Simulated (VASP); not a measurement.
# NbTe (P-6m2) in VASP: notebook

Runs on NbTe. Level: PBE. Tasks: single point.

All numbers are computed with VASP 6.6.1; they aren't measurements. Logs are shortened: lines on timing, memory, paths and dates and some standing lists are left out, and cuts for length are marked.

## 1. The cell of the first run

The structure is hexagonal, space group P-6m2 (No. 187). Conventional cell: a = 3.799 Å, b = 3.799 Å, c = 4.011 Å, α = 90.00°, β = 90.00°, γ = 120.00°. Nb (site symmetry -6m2) is surrounded by 6 Te at 2.97 Å. Around Te (site symmetry -6m2) lie 6 Nb at 2.97 Å.

The cell comes from a database or a generator and needn't be the stable form of this composition.

## 2. Single point, PBE (strained and moved within the space group)

INCAR

```
SYSTEM = NbTe
PREC = Accurate
ENCUT = 520
EDIFF = 1E-7
ISMEAR = 0
SIGMA = 0.1
LREAL = .False.
LASPH = .True.
NELM = 100
ALGO = Fast
ISIF = 2
LWAVE = .False.
LCHARG = .False.
GGA = PE
NBANDS = 16
```

KPOINTS

```
Automatic mesh
0
Gamma
  15 15 12
  0 0 0
```

POSCAR

```
NbTe
1.0
    3.7985851853      0.0000000000      0.0000000000
   -1.8992925926      3.2896712689      0.0000000000
    0.0000000000      0.0000000000      4.0112481880
Nb Te
1 1
Direct
    0.0000000000      0.0000000000      0.5000000000
    0.6666666700      0.3333333300      0.0000000000
```

Potentials or basis: VASP PAW PBE potentials, release 64 (Nb_sv, Te).

Run with:

```
$ cat potpaw_PBE.64/Nb_sv/POTCAR potpaw_PBE.64/Te/POTCAR > POTCAR
$ mpirun -np 1 vasp_std > vasp.out
```

OUTCAR:

```text
SYSTEM = NbTe
   PREC = Accurate
   ENCUT = 520
   EDIFF = 1E-7
   ISMEAR = 0
   LREAL = .False.
   LASPH = .True.
   NELM = 100
   ISIF = 2
   GGA = PE

 ion  position               nearest neighbor table
   1  0.000  0.000  0.500-   2 2.97   2 2.97   2 2.97   2 2.97   2 2.97   2 2.97
   2  0.667  0.333  0.000-   1 2.97   1 2.97   1 2.97   1 2.97   1 2.97   1 2.97

  LATTYP: Found a hexagonal cell.
 ALAT       =     3.7985851853
 C/A-ratio  =     1.0559847923

  Lattice vectors:

 A1 = (   3.7985851853,   0.0000000000,   0.0000000000)
 A2 = (  -1.8992925926,   3.2896712689,   0.0000000000)
 A3 = (   0.0000000000,   0.0000000000,   4.0112481880)

Analysis of symmetry for initial positions (statically):
=====================================================================
 Subroutine PRICEL returns:
 Original cell was already a primitive cell.

 Routine SETGRP: Setting up the symmetry group for a
 hexagonal supercell.

 Subroutine GETGRP returns: Found 12 space group operations
 (whereof 12 operations were pure point group operations)
 out of a pool of 24 trial point group operations.

The static configuration has the point symmetry D_3h.

Analysis of symmetry for dynamics (positions and initial velocities):
=====================================================================
 Subroutine PRICEL returns:
 Original cell was already a primitive cell.

 Routine SETGRP: Setting up the symmetry group for a
 hexagonal supercell.

 Subroutine GETGRP returns: Found 12 space group operations
 (whereof 12 operations were pure point group operations)
 out of a pool of 24 trial point group operations.

The dynamic configuration has the point symmetry D_3h.

 Subroutine INISYM returns: Found 12 space group operations
 (whereof 12 operations are pure point group operations),
 and found     1 'primitive' translations

----------------------------------------------------------------------------------------

                                     Primitive cell

  volume of cell :      50.1249

  direct lattice vectors                    reciprocal lattice vectors
     3.798585185  0.000000000  0.000000000     0.263255910  0.151990871  0.000000000
    -1.899292593  3.289671269  0.000000000     0.000000000  0.303981741  0.000000000
     0.000000000  0.000000000  4.011248188     0.000000000  0.000000000  0.249298960

  length of vectors
     3.798585185  3.798585185  4.011248188     0.303981741  0.303981741  0.249298960

  position of ions in fractional coordinates (direct lattice)
     0.000000000  0.000000000  0.500000000
     0.666666670  0.333333330  0.000000000

  ion indices of the primitive-cell ions
   primitive index   ion index
                 1           1
                 2           2

----------------------------------------------------------------------------------------

 KPOINTS: Automatic mesh

Automatic generation of k-mesh.
 Grid dimensions read from file:
 generate k-points for:   15   15   12

 Generating k-lattice:

  Cartesian coordinates                     Fractional coordinates (reciprocal lattice)
     0.017550394  0.010132725  0.000000000     0.066666667  0.000000000  0.000000000
     0.000000000  0.020265449  0.000000000     0.000000000  0.066666667  0.000000000
     0.000000000  0.000000000  0.020774913     0.000000000  0.000000000  0.083333333

  Length of vectors
     0.020265449  0.020265449  0.020774913

  Shift w.r.t. Gamma in fractional coordinates (k-lattice)
     0.000000000  0.000000000  0.000000000

 Subroutine IBZKPT returns following result:
 ===========================================

 Found    189 irreducible k-points:

 Following reciprocal coordinates:
            Coordinates               Weight
  0.000000  0.000000  0.000000      1.000000
  0.066667 -0.000000  0.000000      6.000000
  0.133333 -0.000000  0.000000      6.000000
  0.200000  0.000000  0.000000      6.000000
  0.266667 -0.000000  0.000000      6.000000
  0.333333 -0.000000  0.000000      6.000000
[... 16 lines left out ...]
  0.333333  0.200000  0.000000     12.000000
  0.400000  0.200000  0.000000      6.000000
 [... further k-points ...]
   k-points           NKPTS =    189   k-points in BZ     NKDIM =    189   number of bands    NBANDS=     16
   number of dos      NEDOS =    301   number of ions     NIONS =      2
   total plane-waves  NPLWV =  23520
   dimension x,y,z NGX =    28 NGY =   28 NGZ =   30
   dimension x,y,z NGXF=    56 NGYF=   56 NGZF=   60
   ions per type =               1   1
   NGX,Y,Z   is equivalent  to a cutoff of  12.25, 12.25, 12.43 a.u.
   NGXF,Y,Z  is equivalent  to a cutoff of  24.51, 24.51, 24.87 a.u.
 SYSTEM =  NbTe
   PREC   = accura    normal or accurate (medium, high low for compatibility)
   ISTART =      0    job   : 0-new  1-cont  2-samecut
   ICHARG =      2    charge: 1-file 2-atom 10-const
   ISPIN  =      1    spin polarized calculation?
   LNONCOLLINEAR =      F non collinear calculations
   LSORBIT =      F    spin-orbit coupling
   LASPH  =      T    aspherical Exc in radial PAW
   ENCUT  =  520.0 eV  38.22 Ry    6.18 a.u.   7.06  7.06  7.46*2*pi/ulx,y,z
   NELM   =    100;   NELMIN=  2; NELMDL= -5     # of ELM steps
   EDIFF  = 0.1E-06   stopping-criterion for ELM
   LREAL  =      F    real-space projection
   EDIFFG = 0.1E-05   stopping-criterion for IOM
   NSW    =      0    number of steps for IOM
   IBRION =     -1    ionic relax: 0-MD 1-quasi-New 2-CG
   NFREE  =      0    steps in history (QN), initial steepest desc. (CG)
   ISIF   =      2    stress and relaxation
   ISYM   =      2    0-nonsym 1-usesym 2-fastsym
   POTIM  = 0.5000    time-step for ionic-motion
   TEBEG  =    0.0;   TEEND  =   0.0 temperature during run
   PSTRESS=    0.0 pullay stress
   NELECT =      19.0000    total number of electrons
   NUPDOWN=      -1.0000    fix difference up-down
   EMIN   =  10.00;   EMAX   =-10.00  energy-range for DOS
   EFERMI =   0.00;   METHOD = LEGACY
   ISMEAR =     0;   SIGMA  =   0.10  broadening in eV -4-tet -1-fermi 0-gaus
   EFERMI_NEDOS =   21; number of points for ismear=-14 and -15
   IALGO  =     68    algorithm
   IMIX   =      4    mixing-type and parameters
     AMIX     =   0.40;   BMIX     =  1.00
     AMIX_MAG =   1.60;   BMIX_MAG =  1.00
  volume/ion in A,a.u.               =      25.06       169.13
  Fermi-wavevector in a.u.,A,eV,Ry     =   1.184790  2.238929 19.098871  1.403727
  Thomas-Fermi vector in A             =   2.320997
   LORBIT       =      0    0 simple, 1 ext, 2 COOP (PROOUT), +10 PAW based schemes
   GGA     = PE    functional components
   LHFCALC =     F    Hartree Fock is set to
   AEXX    =    0.0000 exact exchange contribution
   IVDW    =     0    specifies the selected vdW correction
   LEPSILON=     F    determine dielectric tensor
   LRPA    =     F    only Hartree local field effects (RPA)
 non-spin polarized calculation
 RMM-DIIS sequential band-by-band and
 Gauss-broadening in eV      SIGMA  =   0.10
  energy-cutoff  :      520.00
  volume of cell :       50.12
 maximum number of plane-waves:      1383
   NGX = 15   NGY = 15   NGZ = 15

 number of electron      19.0000003 magnetization

 Free energy of the ion-electron system (eV)
  ---------------------------------------------------
  ext. energy  EPLUGINS =         0.00000000
  ---------------------------------------------------
  free energy    TOTEN  =       -13.29139691 eV

  energy without entropy =      -13.28168505  energy(sigma->0) =      -13.28654098

 E-fermi :   9.1758     XC(G=0): -10.6602

 val. band max:        9.1749472603   @ k =   0.4000  -0.0000   0.0833
 cond. band min:       9.1849368160   @ k =   0.2000   0.2000   0.2500
 fundamental gap:      0.0099895557
 Fermi energy:         9.1758457780

 k-point     1 :       0.0000    0.0000    0.0000
  band No.  band energies     occupation
      1     -46.5990      2.00000
      2     -22.7474      2.00000
      3     -22.5572      2.00000
      4     -22.5572      2.00000
      5      -4.2275      2.00000
      6       6.4533      2.00000
[... 8 lines left out ...]
     15      14.9266      0.00000
     16      16.0010      0.00000

 k-point     2 :       0.0667   -0.0000    0.0000
  band No.  band energies     occupation
      1     -46.5988      2.00000
      2     -22.7468      2.00000
      3     -22.5609      2.00000
      4     -22.5581      2.00000
      5      -4.1808      2.00000
      6       6.3849      2.00000
[... 8 lines left out ...]
     15      14.8244      0.00000
     16      16.2118      0.00000

 k-point     3 :       0.1333   -0.0000    0.0000
  band No.  band energies     occupation
      1     -46.5981      2.00000
      2     -22.7451      2.00000
      3     -22.5715      2.00000
      4     -22.5607      2.00000
      5      -4.0444      2.00000
      6       5.8733      2.00000
[... 8 lines left out ...]
     15      14.8308      0.00000
     16      16.6955      0.00000

 k-point     4 :       0.2000    0.0000    0.0000
  band No.  band energies     occupation
      1     -46.5971      2.00000
      2     -22.7426      2.00000
      3     -22.5869      2.00000
      4     -22.5644      2.00000
      5      -3.8292      2.00000
      6       5.1450      2.00000
[... 8 lines left out ...]
     15      15.1908      0.00000
     16      16.9789      0.00000
[... 324 lines left out ...]
 k-point    22 :       0.2667    0.2000    0.0000
  band No.  band energies     occupation
      1     -46.5940      2.00000
      2     -22.7344      2.00000
      3     -22.6260      2.00000
      4     -22.5888      2.00000
      5      -2.9464      2.00000
      6       3.4701      2.00000
[... 8 lines left out ...]
     15      16.2525      0.00000
     16      16.4076      0.00000

 k-point    23 :       0.3333    0.2000    0.0000
  band No.  band energies     occupation
      1     -46.5934      2.00000
      2     -22.7331      2.00000
      3     -22.6311      2.00000
      4     -22.5941      2.00000
      5      -2.7619      2.00000
      6       3.2082      2.00000
[... 8 lines left out ...]
     15      15.9526      0.00000
     16      16.3000      0.00000

 k-point    24 :       0.4000    0.2000    0.0000
  band No.  band energies     occupation
      1     -46.5933      2.00000
      2     -22.7326      2.00000
      3     -22.6329      2.00000
      4     -22.5961      2.00000
      5      -2.6925      2.00000
      6       3.1119      2.00000
[... 8 lines left out ...]
     15      15.7391      0.00000
     16      16.2728      0.00000

 [... further k-points ...]

------------------------ aborting loop because EDIFF is reached ----------------------------------------

  FORCE on cell =-STRESS in cart. coord.  units (eV):
  Direction    XX          YY          ZZ          XY          YZ          ZX
  --------------------------------------------------------------------------------------
  -------------------------------------------------------------------------------------
  Total       -3.3175160     -3.3175160     -5.5057682     -0.0000000      0.0000000      0.0000000
  in kB     -106.0399974   -106.0399974   -175.9845728     -0.0000000      0.0000000      0.0000000
  external PRESSURE =    -129.3548559 kB  Pullay stress =       0.0000000 kB

 VOLUME and BASIS-vectors are now :
 -----------------------------------------------------------------------------
  energy-cutoff  :      520.00
  volume of cell :       50.12
      direct lattice vectors                 reciprocal lattice vectors
     3.798585185  0.000000000  0.000000000     0.263255910  0.151990871  0.000000000
    -1.899292593  3.289671269  0.000000000     0.000000000  0.303981741  0.000000000
     0.000000000  0.000000000  4.011248188     0.000000000  0.000000000  0.249298960

 POSITION                                       TOTAL-FORCE (eV/Angst)
 -----------------------------------------------------------------------------------
      0.00000      0.00000      2.00562        -0.000000     -0.000000      0.000000
      1.89929      1.09656      0.00000         0.000000      0.000000      0.000000
 -----------------------------------------------------------------------------------
    total drift:                               -0.000005      0.000003      0.000000

  FREE ENERGIE OF THE ION-ELECTRON SYSTEM (eV)
  ---------------------------------------------------
  free  energy   TOTEN  =       -13.2913969108 eV

  energy  without entropy=      -13.2816850518  energy(sigma->0) =      -13.28654098
```

It took 99 s on 1 thread of Intel Xeon 6975P-C (Granite Rapids), shared host; peak memory 0.28 GiB.

What came out:

```yaml
Free_energy: -13.2914 eV
Pressure: -12.9 GPa
Band_gap_on_the_k_mesh: none (metal or under the smearing width)
```

Stress tensor (GPa, compression positive):
```
-10.60   0.00   0.00
  0.00 -10.60   0.00
  0.00   0.00 -17.60
```

## 3. Single point, PBE (strained and moved within a subgroup)

INCAR

```
  PREC = Accurate
  ENCUT = 520
  EDIFF = 1E-7
  ISMEAR = 0
  SIGMA = 0.1
  LREAL = False
  LASPH = True
  NELM = 100
  ALGO = Fast
  ISIF = 2
  LWAVE = False
  LCHARG = False
  GGA = PE
  NBANDS = 16
```

KPOINTS

```
regular mesh
0
Gamma
  12 12 10
```

POSCAR

```
NbTe
1.0
    3.8287273968      0.0000000000      0.0000000000
   -1.9143636984      3.3335412490     -0.0320686989
    0.0000000000     -0.0369421100      3.8653268535
Nb Te
1 1
Direct
   -0.0015544917     -0.0031089834      0.4923407670
    0.6682211617      0.3364423134      0.0076592330
```

Potentials or basis: VASP PAW PBE potentials, release 64 (Nb_sv, Te).

Run with:

```
$ cat potpaw_PBE.64/Nb_sv/POTCAR potpaw_PBE.64/Te/POTCAR > POTCAR
$ mpirun -np 1 vasp_std > vasp.out
```

OUTCAR:

```text
PREC = Accurate
   ENCUT = 520
   EDIFF = 1E-7
   ISMEAR = 0
   LREAL = False
   LASPH = True
   NELM = 100
   ISIF = 2
   GGA = PE

 ion  position               nearest neighbor table
   1  0.998  0.997  0.492-   2 2.86   2 2.92   2 2.92   2 2.97   2 2.97   2 3.00
   2  0.668  0.336  0.008-   1 2.86   1 2.92   1 2.92   1 2.97   1 2.97   1 3.00

  LATTYP: Found a base centered monoclinic cell.
 ALAT       =     6.6673909921
 B/A-ratio  =     0.5742467183
 C/A-ratio  =     0.5797625169
 COS(beta)  =    -0.0191755522

  Lattice vectors:

 A1 = (   1.9143636984,   3.3335412490,  -0.0320686989)
 A2 = (  -1.9143636984,   3.3335412490,  -0.0320686989)
 A3 = (   0.0000000000,  -0.0369421100,   3.8653268535)

Analysis of symmetry for initial positions (statically):
=====================================================================
 Subroutine PRICEL returns:
 Original cell was already a primitive cell.

 Routine SETGRP: Setting up the symmetry group for a
 base centered monoclinic supercell.

 Subroutine GETGRP returns: Found  2 space group operations
 (whereof  2 operations were pure point group operations)
 out of a pool of  4 trial point group operations.

[... 163 lines left out ...]

 E-fermi :   9.3752     XC(G=0): -10.7202

 val. band max:        9.3746492725   @ k =   0.2500  -0.3333   0.3000
 cond. band min:       9.3789509285   @ k =  -0.3333   0.2500   0.3000
 fundamental gap:      0.0043016560
 Fermi energy:         9.3752271966

 k-point     1 :       0.0000    0.0000    0.0000
  band No.  band energies     occupation
      1     -46.3466      2.00000
      2     -22.4895      2.00000
      3     -22.3287      2.00000
      4     -22.3226      2.00000
      5      -4.1157      2.00000
      6       6.5747      2.00000
[... 433 lines left out ...]
      3     -22.3984      2.00000
      4     -22.3588      2.00000
      5      -2.6899      2.00000
      6       3.1388      2.00000
[... 8 lines left out ...]
     15      15.6748      0.00000
     16      17.0396      0.00000

 [... further k-points ...]

------------------------ aborting loop because EDIFF is reached ----------------------------------------

  FORCE on cell =-STRESS in cart. coord.  units (eV):
  Direction    XX          YY          ZZ          XY          YZ          ZX
  --------------------------------------------------------------------------------------
  -------------------------------------------------------------------------------------
  Total       -3.1642914     -3.0823607     -4.1308931      0.0000000      0.3353382      0.0000000
  in kB     -102.7733436   -100.1123082   -134.1676978      0.0000000     10.8914819      0.0000000
  external PRESSURE =    -112.3511165 kB  Pullay stress =       0.0000000 kB

 VOLUME and BASIS-vectors are now :
 -----------------------------------------------------------------------------
  energy-cutoff  :      520.00
  volume of cell :       49.33
      direct lattice vectors                 reciprocal lattice vectors
     3.828727397  0.000000000  0.000000000     0.261183390  0.150004436  0.001433638
    -1.914363698  3.333541249 -0.032068699     0.000000000  0.300008872  0.002867276
     0.000000000 -0.036942110  3.865326854     0.000000000  0.002489025  0.258734122

 POSITION                                       TOTAL-FORCE (eV/Angst)
 -----------------------------------------------------------------------------------
      1.91436      3.30499      1.87109        -0.000000      0.155763      0.321166
      1.91436      1.12126      0.01882         0.000000     -0.155763     -0.321166
 -----------------------------------------------------------------------------------
    total drift:                               -0.000014     -0.000080     -0.000515

  FREE ENERGIE OF THE ION-ELECTRON SYSTEM (eV)
  ---------------------------------------------------
  free  energy   TOTEN  =       -13.3899891993 eV

  energy  without entropy=      -13.3820287392  energy(sigma->0) =      -13.38600897
```

It took 3.2 min on 1 thread of Intel Xeon 6975P-C (Granite Rapids), shared host; peak memory 0.43 GiB.

What came out:

* Free energy: -13.3900 eV
* Pressure: -11.2 GPa
* Largest force: 0.357 eV/Å
* Band gap on the k mesh: none (metal or under the smearing width)

Forces in eV/Å, atoms in the order of the input:
```
Nb   0.000  0.156  0.321
Te   0.000 -0.156 -0.321
```

Spin-orbit coupling is left out, which matters for the levels of Te.

[end of part 1 of 2]
